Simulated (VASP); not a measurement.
# BiRh (P6_3/mmc) in VASP: notebook

Runs on BiRh. Level: PBEsol. Tasks: single point.

Everything below comes from runs of VASP 6.6.1. Logs are shortened: lines on timing, memory, paths and dates and some standing lists are left out, and cuts for length are marked.

### Step 1. The cell of the first run

Symmetry: P6_3/mmc, No. 194, hexagonal system. The conventional cell has a = 4.094 Å, b = 4.094 Å, c = 5.663 Å, α = 90.00°, β = 90.00°, γ = 120.00°. Within 3.6 Å of Bi (site symmetry -6m2) lie 6 Rh at 2.76 Å. Rh (site symmetry -3m) has 6 Bi at 2.76 Å and 2 Rh at 2.83 Å within 3.6 Å.

### Step 2. Single point, PBEsol

Input file INCAR:

```
PREC     = Accurate       # precision mode
ENCUT    = 520            # plane-wave cutoff, eV
EDIFF    = 1E-6           # SCF threshold, eV
ISMEAR   = 1              # smearing method
SIGMA    = 0.05           # smearing width, eV
LREAL    = F              # projectors in reciprocal space
LASPH    = T              # aspherical terms in the spheres
NELM     = 60             # most SCF steps
ALGO     = Normal         # electronic algorithm
ISIF     = 2              # what is computed and relaxed
LWAVE    = F              # write WAVECAR
LCHARG   = T              # write CHGCAR
GGA      = PS             # functional
LELF     = T              # ELF
LVHAR    = T            
NBANDS   = 38             # bands
```

Input file KPOINTS:

```
Automatic mesh
0
Gamma
  7 7 4
```

Input file POSCAR:

```
BiRh
1.0
    4.0940000000      0.0000000000      0.0000000000
   -2.0470000000      3.5455080000      0.0000000000
    0.0000000000      0.0000000000      5.6630000000
Bi Rh
2 2
Direct
    0.3333333333      0.6666666667      0.2500000000
    0.6666666667      0.3333333333      0.7500000000
    0.0000000000      0.0000000000      0.0000000000
    0.0000000000      0.0000000000      0.5000000000
```

Potentials or basis: VASP PAW PBE potentials, release 64 (Bi_d, Rh_pv).

The run is started by

```
cat potpaw_PBE.64/Bi_d/POTCAR potpaw_PBE.64/Rh_pv/POTCAR > POTCAR
mpirun -np 1 vasp_std > vasp.out
```

OUTCAR:

```text
PREC = Accurate
   ENCUT = 520
   EDIFF = 1E-6
   ISMEAR = 1
   LREAL = F
   LASPH = T
   NELM = 60
   ISIF = 2
   GGA = PS

 ion  position               nearest neighbor table
   1  0.333  0.667  0.250-   3 2.76   4 2.76   3 2.76   4 2.76   3 2.76   4 2.76   2 3.69   2 3.69
                             2 3.69   2 3.69   2 3.69   2 3.69
   2  0.667  0.333  0.750-   3 2.76   4 2.76   3 2.76   4 2.76   3 2.76   4 2.76   1 3.69   1 3.69
                             1 3.69   1 3.69   1 3.69   1 3.69
   3  0.000  0.000  0.000-   1 2.76   2 2.76   2 2.76   1 2.76   2 2.76   1 2.76   4 2.83   4 2.83

   4  0.000  0.000  0.500-   1 2.76   2 2.76   2 2.76   1 2.76   2 2.76   1 2.76   3 2.83   3 2.83

  LATTYP: Found a hexagonal cell.
 ALAT       =     4.0940000000
 C/A-ratio  =     1.3832437714

  Lattice vectors:

 A1 = (   4.0940000000,   0.0000000000,   0.0000000000)
 A2 = (  -2.0470000000,   3.5455080000,   0.0000000000)
 A3 = (   0.0000000000,   0.0000000000,   5.6630000000)

Analysis of symmetry for initial positions (statically):
=====================================================================
 Subroutine PRICEL returns:
 Original cell was already a primitive cell.

 Routine SETGRP: Setting up the symmetry group for a
 hexagonal supercell.

 Subroutine GETGRP returns: Found 24 space group operations
 (whereof 12 operations were pure point group operations)
 out of a pool of 24 trial point group operations.

The static configuration has the point symmetry D_3d.
 The point group associated with its full space group is D_6h.

Analysis of symmetry for dynamics (positions and initial velocities):
=====================================================================
 Subroutine PRICEL returns:
 Original cell was already a primitive cell.

 Routine SETGRP: Setting up the symmetry group for a
 hexagonal supercell.

 Subroutine GETGRP returns: Found 24 space group operations
 (whereof 12 operations were pure point group operations)
 out of a pool of 24 trial point group operations.

The dynamic configuration has the point symmetry D_3d.
 The point group associated with its full space group is D_6h.

 Subroutine INISYM returns: Found 24 space group operations
 (whereof 12 operations are pure point group operations),
 and found     1 'primitive' translations

----------------------------------------------------------------------------------------

[... 93 lines left out ...]
   ENCUT  =  520.0 eV  38.22 Ry    6.18 a.u.   7.61  7.61 10.53*2*pi/ulx,y,z
   NELM   =     60;   NELMIN=  2; NELMDL= -5     # of ELM steps
   EDIFF  = 0.1E-05   stopping-criterion for ELM
   LREAL  =      F    real-space projection
   EDIFFG = 0.1E-04   stopping-criterion for IOM
   NSW    =      0    number of steps for IOM
   IBRION =     -1    ionic relax: 0-MD 1-quasi-New 2-CG
   NFREE  =      0    steps in history (QN), initial steepest desc. (CG)
   ISIF   =      2    stress and relaxation
   ISYM   =      2    0-nonsym 1-usesym 2-fastsym
   POTIM  = 0.5000    time-step for ionic-motion
   TEBEG  =    0.0;   TEEND  =   0.0 temperature during run
   PSTRESS=    0.0 pullay stress
   NELECT =      60.0000    total number of electrons
   NUPDOWN=      -1.0000    fix difference up-down
   EMIN   =  10.00;   EMAX   =-10.00  energy-range for DOS
   EFERMI =   0.00;   METHOD = LEGACY
   ISMEAR =     1;   SIGMA  =   0.05  broadening in eV -4-tet -1-fermi 0-gaus
   EFERMI_NEDOS =   21; number of points for ismear=-14 and -15
   IALGO  =     38    algorithm
   IMIX   =      4    mixing-type and parameters
     AMIX     =   0.40;   BMIX     =  1.00
     AMIX_MAG =   1.60;   BMIX_MAG =  1.00
  volume/ion in A,a.u.               =      20.55       138.68
  Fermi-wavevector in a.u.,A,eV,Ry     =   1.474012  2.785478 29.561525  2.172711
  Thomas-Fermi vector in A             =   2.588835
   LORBIT       =      0    0 simple, 1 ext, 2 COOP (PROOUT), +10 PAW based schemes
   GGA     = PS    functional components
   LHFCALC =     F    Hartree Fock is set to
   AEXX    =    0.0000 exact exchange contribution
   IVDW    =     0    specifies the selected vdW correction
   LEPSILON=     F    determine dielectric tensor
   LRPA    =     F    only Hartree local field effects (RPA)
 non-spin polarized calculation
 Methfessel and Paxton  Order N= 1 SIGMA  =   0.05
  energy-cutoff  :      520.00
  volume of cell :       82.20
 maximum number of plane-waves:      2235
   NGX = 15   NGY = 15   NGZ = 21

 number of electron      60.0000006 magnetization

 Free energy of the ion-electron system (eV)
  ---------------------------------------------------
  ext. energy  EPLUGINS =         0.00000000
  ---------------------------------------------------
  free energy    TOTEN  =       -25.52207647 eV

  energy without entropy =      -25.52202241  energy(sigma->0) =      -25.52205845

 E-fermi :   9.8735     XC(G=0): -12.0293

 val. band max:        9.8528583036   @ k =   0.4286   0.0000   0.2500
 cond. band min:       9.8740602088   @ k =   0.1429   0.1429   0.0000
 fundamental gap:      0.0212019052
 Fermi energy:         9.8734781279

 k-point     1 :       0.0000    0.0000    0.0000
  band No.  band energies     occupation
      1     -36.3313      2.00000
      2     -36.1142      2.00000
      3     -36.1142      2.00000
      4     -36.0893      2.00000
      5     -36.0893      2.00000
      6     -36.0881      2.00000
[... 973 lines left out ...]
     37      17.8427      0.00000
     38      17.8427      0.00000

------------------------ aborting loop because EDIFF is reached ----------------------------------------

  FORCE on cell =-STRESS in cart. coord.  units (eV):
  Direction    XX          YY          ZZ          XY          YZ          ZX
  --------------------------------------------------------------------------------------
  -------------------------------------------------------------------------------------
  Total        0.5121846      0.5121846     -0.4966059      0.0000000      0.0000000      0.0000000
  in kB        9.9830732      9.9830732     -9.6794254      0.0000000      0.0000000      0.0000000
  external PRESSURE =       3.4289070 kB  Pullay stress =       0.0000000 kB

 VOLUME and BASIS-vectors are now :
 -----------------------------------------------------------------------------
  energy-cutoff  :      520.00
  volume of cell :       82.20
      direct lattice vectors                 reciprocal lattice vectors
     4.094000000  0.000000000  0.000000000     0.244259893  0.141023515  0.000000000
    -2.047000000  3.545508000  0.000000000     0.000000000  0.282047030  0.000000000
     0.000000000  0.000000000  5.663000000     0.000000000  0.000000000  0.176584849

 POSITION                                       TOTAL-FORCE (eV/Angst)
 -----------------------------------------------------------------------------------
     -0.00000      2.36367      1.41575        -0.000000      0.000000      0.000000
      2.04700      1.18184      4.24725         0.000000     -0.000000      0.000000
      0.00000      0.00000      0.00000         0.000000      0.000000      0.000000
      0.00000      0.00000      2.83150         0.000000      0.000000      0.000000
 -----------------------------------------------------------------------------------
    total drift:                               -0.000000      0.000000      0.000000

  FREE ENERGIE OF THE ION-ELECTRON SYSTEM (eV)
  ---------------------------------------------------
  free  energy   TOTEN  =       -25.5220764704 eV

  energy  without entropy=      -25.5220224103  energy(sigma->0) =      -25.52205845
```

Wall time 93 s (1 thread of Intel Xeon 8259CL, shared host); peak memory 0.22 GiB.

What came out:

| Item | Value |
| --- | --- |
| Free energy | -25.5221 eV |
| Pressure | 0.3 GPa |
| Band gap on the k mesh | zero (band 30 reaches 11.24 eV, above the bottom of band 31 at 8.85 eV) |

Levels at points of the mesh, in eV from the Fermi level:
```csv
k point,band 28,band 29,band 30,band 31,band 32,band 33
"(0.00, 0.00, 0.00)",-1.06,1.28,1.30,1.30,3.28,3.31
"(0.00, 0.00, 0.50)",-2.12,-0.34,-0.34,3.38,3.38,3.38
```

Caveat: the PAW data sets were made with another functional, which shifts forces and pressure a little; spin-orbit coupling is left out, which moves the levels of the heavy elements.

### Step 3. Single point, PBEsol

This run uses another cell than the first one, of 21.37 Å³/atom, 1.040 times its volume.

Input file INCAR:

```
  PREC = Accurate
  ENCUT = 520
  EDIFF = 1E-6
  ISMEAR = 1
  SIGMA = 0.05
  LREAL = False
  LASPH = True
  NELM = 100
  ALGO = Normal
  ISIF = 2
  LWAVE = False
  LCHARG = False
  GGA = PS
  NBANDS = 38
```

Input file KPOINTS:

```
regular mesh
0
Gamma
  7 7 4
```

Input file POSCAR:

```
BiRh
1.0
    4.1478745992      0.0000000000      0.0000000000
   -2.0739372996      3.5921647715      0.0000000000
    0.0000000000      0.0000000000      5.7375217038
Bi Rh
2 2
Direct
    0.3333333333      0.6666666667      0.2500000000
    0.6666666667      0.3333333333      0.7500000000
    0.0000000000      0.0000000000      0.0000000000
    0.0000000000      0.0000000000      0.5000000000
```

Potentials or basis: VASP PAW PBE potentials, release 64 (Bi_d, Rh_pv).

The run is started by

```
cat potpaw_PBE.64/Bi_d/POTCAR potpaw_PBE.64/Rh_pv/POTCAR > POTCAR
mpirun -np 1 vasp_std > vasp.out
```

Run time: 88 s. Hardware: 1 thread of Intel Xeon 8259CL, shared host; peak memory 0.25 GiB.

The run converged. Its results:

| Item | Value |
| --- | --- |
| Free energy | -25.4820 eV |
| Pressure | -4.2 GPa |
| Band gap on the k mesh | zero (band 30 reaches 10.52 eV, above the bottom of band 31 at 8.32 eV) |

Stress tensor (GPa, compression positive):
```
-3.62  0.00  0.00
 0.00 -3.62  0.00
 0.00  0.00 -5.42
```

Levels at points of the mesh, in eV from the Fermi level:
| k point | band 26 | band 27 | band 28 | band 29 | band 30 | band 31 | band 32 | band 33 | band 34 | band 35 |
| --- | --- | --- | --- | --- | --- | --- | --- | --- | --- | --- |
| (0.00, 0.00, 0.00) | -1.95 | -0.99 | -0.99 | 1.22 | 1.25 | 1.25 | 3.16 | 3.30 | 4.32 | 4.32 |
| (0.00, 0.00, 0.50) | -1.98 | -1.98 | -1.98 | -0.38 | -0.38 | 3.24 | 3.24 | 3.24 | 3.24 | 5.67 |

Caveat: the PAW data sets were made with another functional, which shifts forces and pressure a little; spin-orbit coupling is left out, which moves the levels of the heavy elements.

### Step 4. Single point, PBEsol

This run uses another cell than the first one, of 22.19 Å³/atom, 1.080 times its volume.

Input file INCAR:

```
PREC = Accurate ; ENCUT = 520
EDIFF = 1E-6 ; ISMEAR = 1
SIGMA = 0.05 ; LREAL = F
LASPH = T ; NELM = 80
ALGO = Normal ; ISIF = 2
LWAVE = F ; LCHARG = F
GGA = PS ; NBANDS = 38
```

Input file KPOINTS:

```
Automatic mesh
0
Gamma
  7 7 4
```

Input file POSCAR:

```
BiRh
1.0
    4.2003849154      0.0000000000      0.0000000000
   -2.1001924577      3.6376400392      0.0000000000
    0.0000000000      0.0000000000      5.8101562716
Bi Rh
2 2
Direct
    0.3333333333      0.6666666667      0.2500000000
    0.6666666667      0.3333333333      0.7500000000
    0.0000000000      0.0000000000      0.0000000000
    0.0000000000      0.0000000000      0.5000000000
```

The run is started by

```
cat potpaw_PBE.64/Bi_d/POTCAR potpaw_PBE.64/Rh_pv/POTCAR > POTCAR
mpirun -np 1 vasp_std > vasp.out
```

Run time: 91 s. Hardware: 1 thread of Intel Xeon 8259CL, shared host; peak memory 0.25 GiB.

The run converged. Its results:

```yaml
Free_energy: -25.3603 eV
Pressure: -7.7 GPa
Band_gap_on_the_k_mesh: zero (band 30 reaches 9.93 eV, above the bottom of band 31 at 7.83 eV)
```

Stress tensor (GPa, compression positive):
```
-7.10  0.00  0.00
 0.00 -7.10  0.00
 0.00  0.00 -8.97
```

Levels at points of the mesh, in eV from the Fermi level:
```csv
k point,band 26,band 27,band 28,band 29,band 30,band 31,band 32,band 33,band 34,band 35
"(0.00, 0.00, 0.00)",-1.83,-0.91,-0.91,1.16,1.21,1.21,3.05,3.29,4.14,4.14
"(0.00, 0.00, 0.50)",-1.84,-1.84,-1.84,-0.41,-0.41,3.11,3.11,3.11,3.11,5.60
```

Caveat: the PAW data sets were made with another functional, which shifts forces and pressure a little; spin-orbit coupling is left out, which moves the levels of the heavy elements.

### Step 5. Single point, PBEsol

This run uses another cell than the first one, of 23.02 Å³/atom, 1.120 times its volume.

Input file INCAR:

```
  PREC = Accurate
  ENCUT = 520
  EDIFF = 1E-6
  ISMEAR = 1
  SIGMA = 0.05
  LREAL = F
  LASPH = T
  NELM = 100
  ALGO = Normal
  ISIF = 2
  LWAVE = F
  LCHARG = T
  GGA = PS
  LELF = T
  LVHAR = T
  NBANDS = 38
```

Input file KPOINTS:

```
regular mesh
0
Gamma
  7 7 4
```

Input file POSCAR:

```
BiRh
1.0
    4.2516141706      0.0000000000      0.0000000000
   -2.1258070853      3.6820058756      0.0000000000
    0.0000000000      0.0000000000      5.8810188198
Bi Rh
2 2
Direct
    0.3333333333      0.6666666667      0.2500000000
    0.6666666667      0.3333333333      0.7500000000
    0.0000000000      0.0000000000      0.0000000000
    0.0000000000      0.0000000000      0.5000000000
```

The run is started by

```
cat potpaw_PBE.64/Bi_d/POTCAR potpaw_PBE.64/Rh_pv/POTCAR > POTCAR
mpirun -np 1 vasp_std > vasp.out
```

It took 90 s on 1 thread of Intel Xeon 8259CL, shared host; peak memory 0.25 GiB.

The run converged. Its results:

- Free energy: -25.1731 eV
- Pressure: -10.6 GPa
- Band gap on the k mesh: zero (band 30 reaches 9.37 eV, above the bottom of band 31 at 7.39 eV)

Stress tensor (GPa, compression positive):
```
 -9.97   0.00   0.00
  0.00  -9.97   0.00
  0.00   0.00 -12.01
```

Levels at points of the mesh, in eV from the Fermi level:
| k point | band 26 | band 27 | band 28 | band 29 | band 30 | band 31 | band 32 | band 33 | band 34 | band 35 |
| --- | --- | --- | --- | --- | --- | --- | --- | --- | --- | --- |
| (0.00, 0.00, 0.00) | -1.72 | -0.85 | -0.85 | 1.11 | 1.16 | 1.16 | 2.93 | 3.26 | 3.90 | 3.97 |
| (0.00, 0.00, 0.50) | -1.72 | -1.72 | -1.72 | -0.45 | -0.45 | 2.98 | 2.98 | 2.98 | 2.98 | 5.49 |

Caveat: the PAW data sets were made with another functional, which shifts forces and pressure a little; spin-orbit coupling is left out, which moves the levels of the heavy elements.

### Step 6. The runs side by side

| cell | gap on the mesh (eV) | pressure (GPa) |
| --- | --- | --- |
| a = 4.094, b = 4.094, c = 5.663 Å, angles 90.0, 90.0, 120.0°, 4 atoms | none | 0.3 |
| a = 4.148, b = 4.148, c = 5.738 Å, angles 90.0, 90.0, 120.0°, 4 atoms | none | -4.2 |
| a = 4.200, b = 4.200, c = 5.810 Å, angles 90.0, 90.0, 120.0°, 4 atoms | none | -7.7 |
| a = 4.252, b = 4.252, c = 5.881 Å, angles 90.0, 90.0, 120.0°, 4 atoms | none | -10.6 |

Alike in all rows: task single point; level PBEsol; potentials or basis VASP PAW PBE potentials, release 64 (Bi_d, Rh_pv); no spin polarisation; k mesh 7 × 7 × 4; cutoff (eV) 520; smearing methfessel-paxton 0.05 eV.

Caveats: the PAW data sets were made with another functional, which shifts forces and pressure a little; spin-orbit coupling is left out, which moves the levels of the heavy elements.

Absolute energies hang on the potentials; compare differences alone.
